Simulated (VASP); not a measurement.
# TaTeS: pressure against volume scale, fitted and tested on a withheld row

System: TaTeS, 1 Ta, 1 Te and 1 S in the cell, space group P3m1. It takes the structure of a Materials Project entry for TaSeS (space group 156 there), with some of its atoms replaced by other elements, volume scaled by an estimate. From the study “TaTeS: structure and properties in VASP”.

Method: BLYP; plane waves and PAW (Ta_pv, Te, S); invented cell (VASP 6.6.1). Settings shared by all rows: PAW datasets (Ta_pv, Te, S), PAW release PBE 64, 8×8×3 k-mesh, ENCUT 400 eV, ISMEAR -1, SIGMA 0.05 eV. Spin-orbit coupling is left out, and with elements this heavy it would split and shift bands near the Fermi level. The k-sampling is coarse for a metal, so the Fermi level, pressures and the shape of the cell carry errors. With an odd electron count and no spin the cell is a metal by construction. The bonds form layers, and without a dispersion term the spacing between them, and what depends on it, is unreliable. All values are for a static lattice at zero temperature.

Computed values, one withheld:

```
volume scale  pressure (GPa)
        0.94           4.549
        0.96           2.874
        0.98           1.372
           1           0.023
        1.02          -1.188
        1.04               ?
        1.06          -3.246
```

Choose a law, fit it, and give the withheld pressure (volume scale = 1.04).

**Law.** The bulk modulus is B = −dP/d ln V, and it changes with volume, so the pressure is fitted as a parabola in u = ln(V/1). In symbols, P = c0 + c1 u + c2 u², with pressure in GPa.

**Fit.** Least squares on 6 rows gives c0 = 0.020792, c1 = -64.2849 and c2 = 142.143.

```
volume scale          u  computed      fit  computed − fit
        0.94  -0.061875     4.549   4.5426          0.0064
        0.96  -0.040822     2.874   2.8819         -0.0079
        0.98  -0.020203     1.372   1.3775         -0.0055
           1          0     0.023   0.0208          0.0022
        1.02   0.019803    -1.188  -1.1965          0.0085
        1.06   0.058269    -3.246  -3.2424         -0.0036
```

At V = 1, where u = 0, the slope gives B = −dP/d ln V = 64.3 GPa. The fit crosses zero pressure at u = 3.2e-4, V = 1.

Shape and fractional positions are held, so this modulus can lie above that of a cell free to relax.

**Prediction.** At volume scale = 1.04, u = 0.039221, so the law predicts -2.2819 GPa. The computed value is -2.274 GPa, 0.0079 above the prediction (0.3 % of it). The row lies between fitted rows, so this is an interpolation. The miss is 1.3 times the rms residual of the fit, 0.0061.

Measured cost of this study's runs, whether or not they are used above (VASP, SCF, BLYP, TaTeS, 3 atoms, k-mesh 8×8×3, cutoff 400 eV): 7 runs, 19 to 24 s each, on 1 MPI rank of Intel Xeon 6975P-C (Granite Rapids), shared host.

[Lines on the potential files, build, host, timing and source positions are cut from VASP's logs without a mark.]

[Logs are printed without paths, hosts, clocks, repeated set-up lines and the standing remarks that a program may print on its own settings, such as how far it seeks lower states.]

[Hosts, paths, dates, database ids (printed as entryN), source tags and the programs' standing remarks are cut or masked in the printed files.]

[A measured line is paired with the nearest computed mode of its activity, which favours agreement.]

[In band tables of VASP the shares of atoms and orbitals are scaled to a sum of 1 inside the atoms' spheres.]
